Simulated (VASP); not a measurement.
# ScGa3 (Pm-3m) in VASP: notebook, part 2 of 2

VASP 6.6.1. Earlier steps stand in the parts before.

## 3. Single point, PBEsol

This run uses another cell than the first one, of 16.87 Å³/atom, 1.020 times its volume.

The input, INCAR:

```
SYSTEM = ScGa3
PREC = Accurate ; ENCUT = 500
EDIFF = 1E-6 ; ISMEAR = -1
SIGMA = 0.05 ; LREAL = .FALSE.
LASPH = .TRUE. ; NELM = 120
ALGO = Normal ; ISIF = 2
LWAVE = .FALSE. ; LCHARG = .FALSE.
GGA = PS ; NBANDS = 33
GGA_COMPAT = .FALSE.
```

The input, KPOINTS:

```
Automatic mesh
0
G
  4 4 4
  0 0 0
```

The input, POSCAR:

```
ScGa3
1.0
    4.0709632992      0.0000000000      0.0000000000
    0.0000000000      4.0709632992      0.0000000000
    0.0000000000      0.0000000000      4.0709632992
Sc Ga
1 3
Direct
    0.0000000000      0.0000000000      0.0000000000
    0.0000000000      0.5000000000      0.5000000000
    0.5000000000      0.0000000000      0.5000000000
    0.5000000000      0.5000000000      0.0000000000
```

Potentials or basis: VASP PAW PBE potentials, release 64 (Sc_sv, Ga_d).

Launch:

```console
$ cat potpaw_PBE.64/Sc_sv/POTCAR potpaw_PBE.64/Ga_d/POTCAR > POTCAR
$ mpirun -np 1 vasp_std > vasp.out
```

OUTCAR:

```text
SYSTEM = ScGa3
   PREC = Accurate
   ENCUT = 500
   EDIFF = 1E-6
   ISMEAR = -1
   LREAL = .FALSE.
   LASPH = .TRUE.
   NELM = 120
   ISIF = 2
   GGA = PS

 ion  position               nearest neighbor table
   1  0.000  0.000  0.000-   2 2.88   3 2.88   4 2.88   2 2.88   3 2.88   2 2.88   4 2.88   2 2.88
                             3 2.88   4 2.88   3 2.88   4 2.88
   2  0.000  0.500  0.500-   1 2.88   3 2.88   4 2.88   1 2.88   4 2.88   1 2.88   3 2.88   1 2.88
                             3 2.88   4 2.88   4 2.88   3 2.88
   3  0.500  0.000  0.500-   1 2.88   2 2.88   4 2.88   1 2.88   4 2.88   2 2.88   4 2.88   4 2.88
                             1 2.88   2 2.88   1 2.88   2 2.88
   4  0.500  0.500  0.000-   1 2.88   2 2.88   3 2.88   2 2.88   3 2.88   1 2.88   3 2.88   3 2.88
                             1 2.88   2 2.88   2 2.88   1 2.88

  LATTYP: Found a simple cubic cell.
 ALAT       =     4.0709632992

  Lattice vectors:

 A1 = (   4.0709632992,   0.0000000000,   0.0000000000)
 A2 = (   0.0000000000,   4.0709632992,   0.0000000000)
 A3 = (   0.0000000000,   0.0000000000,   4.0709632992)

Analysis of symmetry for initial positions (statically):
=====================================================================
 Subroutine PRICEL returns:
 Original cell was already a primitive cell.

 Routine SETGRP: Setting up the symmetry group for a
 simple cubic supercell.

 Subroutine GETGRP returns: Found 48 space group operations
 (whereof 48 operations were pure point group operations)
 out of a pool of 48 trial point group operations.

The static configuration has the point symmetry O_h .

Analysis of symmetry for dynamics (positions and initial velocities):
=====================================================================
 Subroutine PRICEL returns:
 Original cell was already a primitive cell.

 Routine SETGRP: Setting up the symmetry group for a
 simple cubic supercell.

 Subroutine GETGRP returns: Found 48 space group operations
 (whereof 48 operations were pure point group operations)
 out of a pool of 48 trial point group operations.

The dynamic configuration has the point symmetry O_h .

 Subroutine INISYM returns: Found 48 space group operations
 (whereof 48 operations are pure point group operations),
 and found     1 'primitive' translations

----------------------------------------------------------------------------------------

                                     Primitive cell

  volume of cell :      67.4670

  direct lattice vectors                    reciprocal lattice vectors
     4.070963299  0.000000000  0.000000000     0.245642106  0.000000000  0.000000000
     0.000000000  4.070963299  0.000000000     0.000000000  0.245642106  0.000000000
     0.000000000  0.000000000  4.070963299     0.000000000  0.000000000  0.245642106

  length of vectors
     4.070963299  4.070963299  4.070963299     0.245642106  0.245642106  0.245642106

  position of ions in fractional coordinates (direct lattice)
     0.000000000  0.000000000  0.000000000
     0.000000000  0.500000000  0.500000000
     0.500000000  0.000000000  0.500000000
     0.500000000  0.500000000  0.000000000

  ion indices of the primitive-cell ions
   primitive index   ion index
                 1           1
                 2           2
[... 27 lines left out ...]
 Found     10 irreducible k-points:

 Following reciprocal coordinates:
            Coordinates               Weight
  0.000000  0.000000  0.000000      1.000000
  0.250000  0.000000  0.000000      6.000000
  0.500000  0.000000  0.000000      3.000000
  0.250000  0.250000  0.000000     12.000000
  0.500000  0.250000  0.000000     12.000000
  0.500000  0.500000  0.000000      3.000000
  0.250000  0.250000  0.250000      8.000000
  0.500000  0.250000  0.250000     12.000000
  0.500000  0.500000  0.250000      6.000000
  0.500000  0.500000  0.500000      1.000000
   k-points           NKPTS =     10   k-points in BZ     NKDIM =     10   number of bands    NBANDS=     33
   number of dos      NEDOS =    301   number of ions     NIONS =      4
   total plane-waves  NPLWV =  27000
   dimension x,y,z NGX =    30 NGY =   30 NGZ =   30
   dimension x,y,z NGXF=    60 NGYF=   60 NGZF=   60
   ions per type =               1   3
   NGX,Y,Z   is equivalent  to a cutoff of  12.25, 12.25, 12.25 a.u.
   NGXF,Y,Z  is equivalent  to a cutoff of  24.50, 24.50, 24.50 a.u.
 SYSTEM =  ScGa3
   PREC   = accura    normal or accurate (medium, high low for compatibility)
   ISTART =      0    job   : 0-new  1-cont  2-samecut
   ICHARG =      2    charge: 1-file 2-atom 10-const
   ISPIN  =      1    spin polarized calculation?
   LNONCOLLINEAR =      F non collinear calculations
   LSORBIT =      F    spin-orbit coupling
   LASPH  =      T    aspherical Exc in radial PAW
   ENCUT  =  500.0 eV  36.75 Ry    6.06 a.u.   7.42  7.42  7.42*2*pi/ulx,y,z
   NELM   =    120;   NELMIN=  2; NELMDL= -5     # of ELM steps
   EDIFF  = 0.1E-05   stopping-criterion for ELM
   LREAL  =      F    real-space projection
   EDIFFG = 0.1E-04   stopping-criterion for IOM
   NSW    =      0    number of steps for IOM
   IBRION =     -1    ionic relax: 0-MD 1-quasi-New 2-CG
   NFREE  =      0    steps in history (QN), initial steepest desc. (CG)
   ISIF   =      2    stress and relaxation
   ISYM   =      2    0-nonsym 1-usesym 2-fastsym
   POTIM  = 0.5000    time-step for ionic-motion
   TEBEG  =    0.0;   TEEND  =   0.0 temperature during run
   PSTRESS=    0.0 pullay stress
   NELECT =      50.0000    total number of electrons
   NUPDOWN=      -1.0000    fix difference up-down
   EMIN   =  10.00;   EMAX   =-10.00  energy-range for DOS
   EFERMI =   0.00;   METHOD = LEGACY
   ISMEAR =    -1;   SIGMA  =   0.05  broadening in eV -4-tet -1-fermi 0-gaus
   EFERMI_NEDOS =   21; number of points for ismear=-14 and -15
   IALGO  =     38    algorithm
   IMIX   =      4    mixing-type and parameters
     AMIX     =   0.40;   BMIX     =  1.00
     AMIX_MAG =   1.60;   BMIX_MAG =  1.00
  volume/ion in A,a.u.               =      16.87       113.82
  Fermi-wavevector in a.u.,A,eV,Ry     =   1.481498  2.799625 29.862549  2.194835
  Thomas-Fermi vector in A             =   2.595401
   LORBIT       =      0    0 simple, 1 ext, 2 COOP (PROOUT), +10 PAW based schemes
   GGA     = PS    functional components
   LHFCALC =     F    Hartree Fock is set to
   AEXX    =    0.0000 exact exchange contribution
   IVDW    =     0    specifies the selected vdW correction
   LEPSILON=     F    determine dielectric tensor
   LRPA    =     F    only Hartree local field effects (RPA)
 non-spin polarized calculation
  energy-cutoff  :      500.00
  volume of cell :       67.47
 maximum number of plane-waves:      1747
 NGX is ok and might be reduce to    30
   NGX = 15   NGY = 15   NGZ = 15

 number of electron      50.0000078 magnetization

 Free energy of the ion-electron system (eV)
  ---------------------------------------------------
  ext. energy  EPLUGINS =         0.00000000
  ---------------------------------------------------
  free energy    TOTEN  =       -18.88253190 eV

  energy without entropy =      -18.86020842  energy(sigma->0) =      -18.87137016

 E-fermi :   6.4973     XC(G=0): -11.7143

 val. band max:        6.3885492051   @ k =   0.2500   0.0000   0.0000
 cond. band min:       6.5288516992   @ k =   0.5000   0.2500   0.0000
 fundamental gap:      0.1403024940
 Fermi energy:         6.4972940612

 k-point     1 :       0.0000    0.0000    0.0000
  band No.  band energies     occupation
      1     -42.6965      2.00000
      2     -21.4674      2.00000
      3     -21.4674      2.00000
      4     -21.4674      2.00000
      5      -8.6162      2.00000
      6      -8.5885      2.00000
[... 349 lines left out ...]
     32      10.1411      0.00000
     33      17.0909      0.00000

------------------------ aborting loop because EDIFF is reached ----------------------------------------

  FORCE on cell =-STRESS in cart. coord.  units (eV):
  Direction    XX          YY          ZZ          XY          YZ          ZX
  --------------------------------------------------------------------------------------
  -------------------------------------------------------------------------------------
  Total        0.0640040      0.0640040      0.0640040      0.0000000      0.0000000     -0.0000000
  in kB        1.5199385      1.5199385      1.5199385      0.0000000      0.0000000     -0.0000000
  external PRESSURE =       1.5199385 kB  Pullay stress =       0.0000000 kB

 VOLUME and BASIS-vectors are now :
 -----------------------------------------------------------------------------
  energy-cutoff  :      500.00
  volume of cell :       67.47
      direct lattice vectors                 reciprocal lattice vectors
     4.070963299  0.000000000  0.000000000     0.245642106  0.000000000  0.000000000
     0.000000000  4.070963299  0.000000000     0.000000000  0.245642106  0.000000000
     0.000000000  0.000000000  4.070963299     0.000000000  0.000000000  0.245642106

 POSITION                                       TOTAL-FORCE (eV/Angst)
 -----------------------------------------------------------------------------------
      0.00000      0.00000      0.00000         0.000000      0.000000      0.000000
      0.00000      2.03548      2.03548         0.000000      0.000000      0.000000
      2.03548      0.00000      2.03548         0.000000      0.000000      0.000000
      2.03548      2.03548      0.00000         0.000000      0.000000      0.000000
 -----------------------------------------------------------------------------------
    total drift:                                0.000000      0.000000     -0.000000

  FREE ENERGIE OF THE ION-ELECTRON SYSTEM (eV)
  ---------------------------------------------------
  free  energy   TOTEN  =       -18.8825318997 eV

  energy  without entropy=      -18.8602084180  energy(sigma->0) =      -18.87137016
```

OSZICAR:

```text
N       E                     dE             d eps       ncg     rms          rms(c)
DAV:   1     0.413130866979E+03    0.41313E+03   -0.22658E+04   668   0.260E+03
DAV:   2     0.282456502016E+02   -0.38489E+03   -0.37527E+03   660   0.595E+02
DAV:   3    -0.186247477437E+02   -0.46870E+02   -0.45621E+02   774   0.174E+02
DAV:   4    -0.201089227402E+02   -0.14842E+01   -0.14759E+01   863   0.333E+01
DAV:   5    -0.201421723467E+02   -0.33250E-01   -0.33227E-01   872   0.532E+00    0.863E+00
DAV:   6    -0.189860645968E+02    0.11561E+01   -0.30707E+00   870   0.153E+01    0.268E+00
DAV:   7    -0.189084008264E+02    0.77664E-01   -0.16685E-01   735   0.379E+00    0.148E+00
DAV:   8    -0.188832195908E+02    0.25181E-01   -0.54029E-02   877   0.161E+00    0.197E-01
DAV:   9    -0.188825947608E+02    0.62483E-03   -0.69074E-03   807   0.931E-01    0.665E-02
DAV:  10    -0.188825535998E+02    0.41161E-04   -0.61261E-04   912   0.254E-01    0.400E-02
DAV:  11    -0.188825322234E+02    0.21376E-04   -0.17832E-04   910   0.150E-01    0.109E-02
DAV:  12    -0.188825320984E+02    0.12495E-06   -0.15233E-05   934   0.377E-02    0.272E-03
DAV:  13    -0.188825318997E+02    0.19867E-06   -0.65046E-07   411   0.814E-03
   1 F= -.18882532E+02 E0= -.18871370E+02  d E =-.223235E-01
```

Run time: 14 s. Hardware: 1 thread of Intel Xeon 6975P-C (Granite Rapids), shared host; peak memory 0.16 GiB.

Results:

- Free energy: -18.8825 eV
- Pressure: 0.2 GPa
- Band gap on the k mesh: zero (band 25 reaches 6.53 eV, above the bottom of band 26 at 3.36 eV)

Caveat: the k points lie up to 0.39 Å⁻¹ apart; the PAW data sets were made with another functional, which shifts forces and pressure a little.
